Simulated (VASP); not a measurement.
## Lattice of BaSn5 across functionals and dispersion corrections

How much does the cell of BaSn5 depend on the functional? The levels: LDA, PBEsol, r2SCAN, r2SCAN + rVV10, rev-vdW-DF2 and AM05. LASPH is on for some levels and off for others; the table marks which. The start is a computed cell from the Materials Project.

Calculated with VASP 6.6.1; LDA; plane waves and PAW (Ba_sv, Sn_d), in the first sound run; inputs show where later runs differ.

This is a report of a sequence of runs, with most program output left out.

## (1) The starting structure

Before any relaxation, the start is as follows. Symmetry: P6/mmm, No. 191, hexagonal system. The conventional cell has a = 5.387 Å, b = 5.387 Å, c = 7.313 Å, α = 90.00°, β = 90.00°, γ = 120.00°. Nearest to Ba lie 14 Sn at 3.66 to 3.79 Å. Sn has 7 Sn at 2.98 to 3.45 Å and 3 Ba at 3.79 Å nearest. Sn has 12 Sn at 3.45 Å and 2 Ba at 3.66 Å nearest. Farther neighbours are not listed.

Structure file:

```cif
data_structure
_symmetry_space_group_name_H-M 'P6/mmm'
_symmetry_Int_Tables_number 191
_cell_length_a 5.3873
_cell_length_b 5.3873
_cell_length_c 7.3131
_cell_angle_alpha 90.000
_cell_angle_beta 90.000
_cell_angle_gamma 120.000
_cell_volume 183.81
loop_
_atom_site_label
_atom_site_type_symbol
_atom_site_symmetry_multiplicity
_atom_site_Wyckoff_symbol
_atom_site_fract_x
_atom_site_fract_y
_atom_site_fract_z
_atom_site_occupancy
Ba1 Ba 1 b 0.00000 0.00000 0.50000 1
Sn1 Sn 4 h 0.66667 0.33333 0.79599 1
Sn2 Sn 1 a 0.00000 0.00000 0.00000 1
```

## (2) Relaxation with LDA

Properties are meant for the cell that this level of theory prefers, so cell and atoms are relaxed first (ISIF = 3) until forces and stress are small; EDIFFG sets the threshold. LDA, the lowest rung, knows the local density alone.

File INCAR:

```
SYSTEM = BaSn5
PREC = Accurate
ENCUT = 520
EDIFF = 1E-06
NELM = 100
ISMEAR = -1
SIGMA = 0.05
LREAL = .FALSE.
ALGO = Normal
GGA = CA
NBANDS = 49
LORBIT = 11
LWAVE = .FALSE.
LCHARG = .FALSE.
KPAR = 4
IBRION = 2
NSW = 60
ISIF = 3
EDIFFG = -0.01
```

File POSCAR:

```
BaSn5
1.0
    5.3873463238      0.0000000000      0.0000000000
   -2.6936731619      4.6655787754      0.0000000000
    0.0000000000      0.0000000000      7.3130572600
Ba Sn
1 5
Direct
    0.0000000000      0.0000000000      0.5000000000
    0.6666666700      0.3333333300      0.7959949600
    0.0000000000      0.0000000000      0.0000000000
    0.6666666700      0.3333333300      0.2040050400
    0.3333333300      0.6666666700      0.2040050400
    0.3333333300      0.6666666700      0.7959949600
```

File KPOINTS:

```
Automatic mesh
0
Gamma
5 5 3
0 0 0
```

Potentials, in the order of the species: Ba_sv and Sn_d (PBE family, release 64).

On the command line:

```console
$ mpirun -np 4 vasp_std
```

The job ended after 3.7 min (4 MPI ranks of Intel Xeon Platinum 8488C (Sapphire Rapids), shared host; peak memory 1.1 GiB).

The k-mesh is coarse for a metal. Harder data sets than Ba_sv exist (the GW ones), and pressures, volumes and forces can shift noticeably with them. The PAW data sets were made with PBE, though LDA sets exist; this is a small mismatch. After so large a change of volume the plane waves of the start cell no longer fit, so the final stress carries a basis-set error. The run keeps the 24 symmetry operations of its start, so it cannot find a distortion of lower symmetry.

The steps of the relaxation:

```
step  energy less that of the first step (eV)  largest force (eV/Å)  pressure (GPa)  volume (Å³)
   1                                   0.0000                0.1053           -3.09       183.81
   2                                  -0.1260                0.4049            0.85       168.56
   3                                  -0.1317                0.3527            0.07       171.02
   4                                  -0.1517                0.2398            0.09       170.23
   5                                  -0.1725                0.0469            0.20       167.94
   6                                  -0.1869                0.0480            0.06       167.89
   7                                  -0.1937                0.0504           -0.10       167.81
   8                                  -0.1938                0.0503           -0.12       167.80
   9                                  -0.1943                0.0165            0.07       167.34
  10                                  -0.1943                0.0145            0.08       167.32
  11                                  -0.1945                0.0046            0.02       167.54
```

```
conventional cell, symmetrised  before  after  change
                         a (Å)   5.387  5.296  -1.7 %
                         b (Å)   5.387  5.296  -1.7 %
                         c (Å)   7.313  6.898  -5.7 %
              volume (Å³/atom)   30.64  27.92  -8.9 %
```

The atoms that moved most (Å, as changes of fractional coordinates times the final cell):

```
atom     dx     dy      dz  length
 Sn2  0.000  0.000  -0.092   0.092
 Sn4  0.000  0.000   0.092   0.092
 Sn5  0.000  0.000   0.092   0.092
 Sn6  0.000  0.000  -0.092   0.092
```

Final coordinates:

```xyz
6
Lattice="5.2959 0.0000 0.0000 -2.6480 4.5864 0.0000 0.0000 0.0000 6.8977" Properties=species:S:1:pos:R:3 pbc="T T T"
Ba    0.0000    0.0000    3.4489
Sn    2.6480    1.5288    5.3990
Sn    0.0000    0.0000    0.0000
Sn    2.6480    1.5288    1.4987
Sn    0.0000    3.0576    1.4987
Sn    0.0000    3.0576    5.3990
```

This step gave:

```yaml
electrons: 80
bands: 49
irreducible_k_points: 10
symmetry_operations: 24
free_energy_toten: -27.00 eV
energy_at_zero_smearing: -27.00 eV
fermi_energy: 7.273 eV
pressure: 0.01555 GPa
metallic: yes
scf_cycles_over_all_ionic_steps: 80
```

It ends with a largest force of 0.005 eV/Å and a pressure of 0.02 GPa. The conventional cell has a = 5.296 and c = 6.898 Å.

## (3) Relaxation with PBEsol

This step: PBEsol; plane waves and PAW (Ba_sv, Sn_d) (VASP 6.6.1).

PBEsol restores the gradient expansion of exchange and is tuned for the cells of solids.

INCAR, as its differences from that of step 2:

```diff
@@ -9,3 +9,3 @@
 ALGO = Normal
-GGA = CA
+GGA = PS
 NBANDS = 49
```

POSCAR is that of step 2.

KPOINTS is that of step 2.

On the command line:

```console
$ mpirun -np 4 vasp_std
```

It took 4.3 min on 4 MPI ranks; peak memory 1.4 GiB.

The PAW data sets were made with PBE, which is usual practice but a small mismatch for other functionals.

Step by step:

```
step  energy less that of the first step (eV)  largest force (eV/Å)  pressure (GPa)  volume (Å³)
   1                                   0.0000                0.1735           -1.81       183.81
   2                                  -0.0528                0.3004            0.31       174.77
   3                                  -0.0530                0.2947            0.18       175.27
   4                                  -0.0685                0.2024            0.14       174.66
   5                                  -0.0872                0.0165            0.14       173.04
   6                                  -0.0997                0.0056           -0.12       173.34
   7                                  -0.1007                0.0131           -0.19       173.43
   8                                  -0.1012                0.0293            0.09       172.26
   9                                  -0.1013                0.0266            0.02       172.60
  10                                  -0.1014                0.0091            0.02       172.48
```

```
conventional cell, symmetrised  before  after  change
                         a (Å)   5.387  5.339  -0.9 %
                         b (Å)   5.387  5.339  -0.9 %
                         c (Å)   7.313  6.988  -4.5 %
              volume (Å³/atom)   30.64  28.75  -6.2 %
```

The atoms that moved most (Å, as changes of fractional coordinates times the final cell):

```
atom     dx     dy      dz  length
 Sn2  0.000  0.000  -0.083   0.083
 Sn4  0.000  0.000   0.083   0.083
 Sn5  0.000  0.000   0.083   0.083
 Sn6  0.000  0.000  -0.083   0.083
```

Final coordinates:

```xyz
6
Lattice="5.3387 0.0000 0.0000 -2.6693 4.6234 0.0000 0.0000 0.0000 6.9876" Properties=species:S:1:pos:R:3 pbc="T T T"
Ba    0.0000    0.0000    3.4938
Sn    2.6693    1.5411    5.4793
Sn    0.0000    0.0000    0.0000
Sn    2.6693    1.5411    1.5083
Sn    0.0000    3.0823    1.5083
Sn    0.0000    3.0823    5.4793
```

Numbers from this step:

| Property | Result |
| --- | --- |
| free energy (TOTEN) | -25.45 eV |
| energy at zero smearing | -25.44 eV |
| Fermi energy | 7.120 eV |
| pressure | 0.01737 GPa |
| SCF cycles over all ionic steps | 78 |

It ends at 28.75 Å³/atom, -6.2 % from the start, with 0.02 GPa left. The conventional cell has a = 5.339 and c = 6.988 Å.

## (4) Relaxation with r2SCAN

This step: r2SCAN; plane waves and PAW (Ba_sv, Sn_d) (VASP 6.6.1).

r2SCAN adds the kinetic-energy density, costs more than a GGA and is run with LASPH.

INCAR, as its differences from that of step 3:

```diff
@@ -9,3 +9,4 @@
 ALGO = Normal
-GGA = PS
+METAGGA = R2SCAN
+LASPH = .TRUE.
 NBANDS = 49
```

POSCAR is that of step 3.

KPOINTS is that of step 3.

On the command line:

```console
$ mpirun -np 4 vasp_std
```

Wall time 11 min (4 MPI ranks); peak memory 1.4 GiB; 43 min of CPU time.

Step by step:

```
step  energy less that of the first step (eV)  largest force (eV/Å)  pressure (GPa)  volume (Å³)
   1                                   0.0000                0.1135           -0.32       183.81
   2                                  -0.0041                0.1040            0.03       182.17
   3                                  -0.0047                0.0995            0.15       181.48
   4                                  -0.0040                0.0916            0.44       180.11
   5                                  -0.0048                0.0995            0.23       181.14
   6                                  -0.0079                0.0502            0.13       181.15
   7                                  -0.0100                0.0311           -0.04       181.15
   8                                  -0.0114                0.0042           -0.01       180.90
```

```
conventional cell, symmetrised  before  after  change
                         a (Å)   5.387  5.387  -0.0 %
                         b (Å)   5.387  5.387  -0.0 %
                         c (Å)   7.313  7.197  -1.6 %
              volume (Å³/atom)   30.64  30.15  -1.6 %
```

The atoms that moved most (Å, as changes of fractional coordinates times the final cell):

```
atom     dx     dy      dz  length
 Sn2  0.000  0.000  -0.036   0.036
 Sn6  0.000  0.000  -0.036   0.036
 Sn4  0.000  0.000   0.036   0.036
 Sn5  0.000  0.000   0.036   0.036
```

The relaxed structure:

```
Ba Sn
1.0
     5.38734    0.00000    0.00000
    -2.69367    4.66557    0.00000
     0.00000    0.00000    7.19730
Ba Sn
1 5
Cartesian
  0.0000 0.0000 3.5986
  2.6937 1.5552 5.6932
  0.0000 0.0000 0.0000
  2.6937 1.5552 1.5041
  0.0000 3.1104 1.5041
  0.0000 3.1104 5.6932
```

It ends at 30.15 Å³/atom, -1.6 % from the start, with -0.01 GPa left. The conventional cell has a = 5.387 and c = 7.197 Å.

## (5) Relaxation with r2SCAN + rVV10

This step: r2SCAN with rVV10; plane waves and PAW (Ba_sv, Sn_d) (VASP 6.6.1).

LUSE_VDW switches on a nonlocal correlation term for dispersion.

INCAR, as its differences from that of step 4:

```diff
@@ -10,2 +10,6 @@
 METAGGA = R2SCAN
+LUSE_VDW = .TRUE.
+IVDW_NL = 2
+BPARAM = 11.95
+CPARAM = 0.0093
 LASPH = .TRUE.
```

POSCAR is that of step 4.

KPOINTS is that of step 4.

On the command line:

```console
$ mpirun -np 4 vasp_std
```

It took 38 min on 4 MPI ranks; peak memory 2.6 GiB; 2.5 h of CPU time.

The steps of the relaxation:

```
step  energy less that of the first step (eV)  largest force (eV/Å)  pressure (GPa)  volume (Å³)
   1                                   0.0000                0.1237           -1.06       183.81
   2                                  -0.0183                0.1825            0.22       178.50
   3                                  -0.0184                0.1801            0.13       178.82
   4                                  -0.0241                0.1143            0.08       178.52
   5                                  -0.0295                0.0107            0.04       177.88
   6                                  -0.0341                0.0082           -0.03       177.85
   7                                  -0.0346                0.0169           -0.06       177.83
   8                                  -0.0346                0.0166           -0.07       177.83
   9                                  -0.0347                0.0131            0.04       177.37
  10                                  -0.0347                0.0148            0.03       177.44
  11                                  -0.0348                0.0022            0.00       177.44
```

```
conventional cell, symmetrised  before  after  change
                         a (Å)   5.387  5.363  -0.5 %
                         b (Å)   5.387  5.363  -0.5 %
                         c (Å)   7.313  7.124  -2.6 %
              volume (Å³/atom)   30.64  29.57  -3.5 %
```

The atoms that moved most (Å, as changes of fractional coordinates times the final cell):

```
atom     dx     dy      dz  length
 Sn2  0.000  0.000  -0.049   0.049
 Sn4  0.000  0.000   0.049   0.049
 Sn5  0.000  0.000   0.049   0.049
 Sn6  0.000  0.000  -0.049   0.049
```

The relaxed structure:

```
Ba Sn
1.0
     5.36279    0.00000    0.00000
    -2.68140    4.64432    0.00000
     0.00000    0.00000    7.12443
Ba Sn
1 5
Cartesian
  0.0000 0.0000 3.5622
  2.6814 1.5481 5.6218
  0.0000 0.0000 0.0000
  2.6814 1.5481 1.5026
  0.0000 3.0962 1.5026
  0.0000 3.0962 5.6218
```

It ends at 29.57 Å³/atom, -3.5 % from the start, with 0.00 GPa left. The conventional cell has a = 5.363 and c = 7.124 Å. Against plain r2SCAN, the dispersion term moves a by -0.5 % and c by -1.0 %.

## (6) Relaxation with rev-vdW-DF2

This step: rev-vdW-DF2; plane waves and PAW (Ba_sv, Sn_d) (VASP 6.6.1).

rev-vdW-DF2 revises the exchange of vdW-DF2 for solids.

INCAR, as its differences from that of step 5:

```diff
@@ -9,7 +9,8 @@
 ALGO = Normal
-METAGGA = R2SCAN
+GGA = MK
+AGGAC = 0
 LUSE_VDW = .TRUE.
-IVDW_NL = 2
-BPARAM = 11.95
-CPARAM = 0.0093
+PARAM1 = 0.1234
+PARAM2 = 0.711357
+ZAB_VDW = -1.8867
 LASPH = .TRUE.
```

POSCAR is that of step 5.

KPOINTS is that of step 5.

On the command line:

```console
$ mpirun -np 4 vasp_std
```

Run time: 23 min. Hardware: 4 MPI ranks; peak memory 3 GiB.

It ends at 29.81 Å³/atom, -2.7 % from the start, with -0.03 GPa left. The conventional cell has a = 5.415 and c = 7.045 Å.

## (7) Relaxation with AM05

This step: AM05; plane waves and PAW (Ba_sv, Sn_d) (VASP 6.6.1).

AM05 is built from the electron gas and the surface model, and does well on lattice constants.

INCAR, as its differences from that of step 6:

```diff
@@ -9,9 +9,3 @@
 ALGO = Normal
-GGA = MK
-AGGAC = 0
-LUSE_VDW = .TRUE.
-PARAM1 = 0.1234
-PARAM2 = 0.711357
-ZAB_VDW = -1.8867
-LASPH = .TRUE.
+GGA = AM
 NBANDS = 49
```

POSCAR is that of step 6.

KPOINTS is that of step 6.

On the command line:

```console
$ mpirun -np 4 vasp_std
```

Elapsed: 5.4 min, on 4 MPI ranks; peak memory 1.3 GiB; 21 min of CPU time.

It ends at 28.82 Å³/atom, -5.9 % from the start, with 0.03 GPa left. The conventional cell has a = 5.336 and c = 7.012 Å.

## (8) The cells as a table

This step: relaxed cells at several levels; plane waves and PAW (VASP 6.6.1).

This step runs nothing: it gathers the runs above.

Lengths are those of the conventional cell; cost is the wall time of each run, as given at its step, times its ranks, without the set-up around it; LASPH differs between rows, which moves results and costs too. Results by level, by row:

```
         level  volume (Å³/atom)  change from the start (%)  a (Å)  c (Å)  cost (core minutes)  LASPH
           LDA             27.92                       -8.9  5.296  6.898                 14.9    off
        PBEsol             28.75                       -6.2  5.339  6.988                   17    off
        r2SCAN             30.15                       -1.6  5.387  7.197                 43.2     on
r2SCAN + rVV10             29.57                       -3.5  5.363  7.124                  153     on
   rev-vdW-DF2             29.81                       -2.7  5.415  7.045                   93     on
          AM05             28.82                       -5.9  5.336  7.012                 21.5    off
```

## (9) Summary of results

| Quantity | Value |
| --- | --- |
| volume, LDA | 27.92 Å³/atom |
| volume, PBEsol | 28.75 Å³/atom |
| volume, r2SCAN | 30.15 Å³/atom |
| volume, r2SCAN + rVV10 | 29.57 Å³/atom |
| volume, rev-vdW-DF2 | 29.81 Å³/atom |
| volume, AM05 | 28.82 Å³/atom |

**Reading.** For BaSn5 the levels give volumes between 27.92 Å³/atom (LDA) and 30.15 Å³/atom (r2SCAN), a spread of 8.0 %, while the cost of the finished runs spans a factor of 10. The costs hold the number of ionic steps as well as the price of the functional. Adding rVV10 to r2SCAN changes the volume by -1.9 % (a by -0.5 % and c by -1.0 %). Within 0.02 Å all end in space group P6/mmm; the runs can't lower the symmetry of the start. The k-sampling is coarse for a metal, so the Fermi level, pressures and the shape of the cell carry errors. LASPH is on for some levels and off for others, so differences between them are not the functional's alone. Each is a single relaxation on the plane waves of the start cell, so larger changes of volume carry a basis-set error that was not tested here. Zero-point and thermal expansion are not included.

[Lines on the potential files, build, host, timing and source positions are cut from VASP's logs without a mark.]

[Logs are printed without paths, hosts, clocks, repeated set-up lines and the standing remarks that a program may print on its own settings, such as how far it seeks lower states.]

[Hosts, paths, dates, database ids (printed as entryN), source tags and the programs' standing remarks are cut or masked in the printed files.]

[A measured line is paired with the nearest computed mode of its activity, which favours agreement.]

[In band tables of VASP the shares of atoms and orbitals are scaled to a sum of 1 inside the atoms' spheres.]
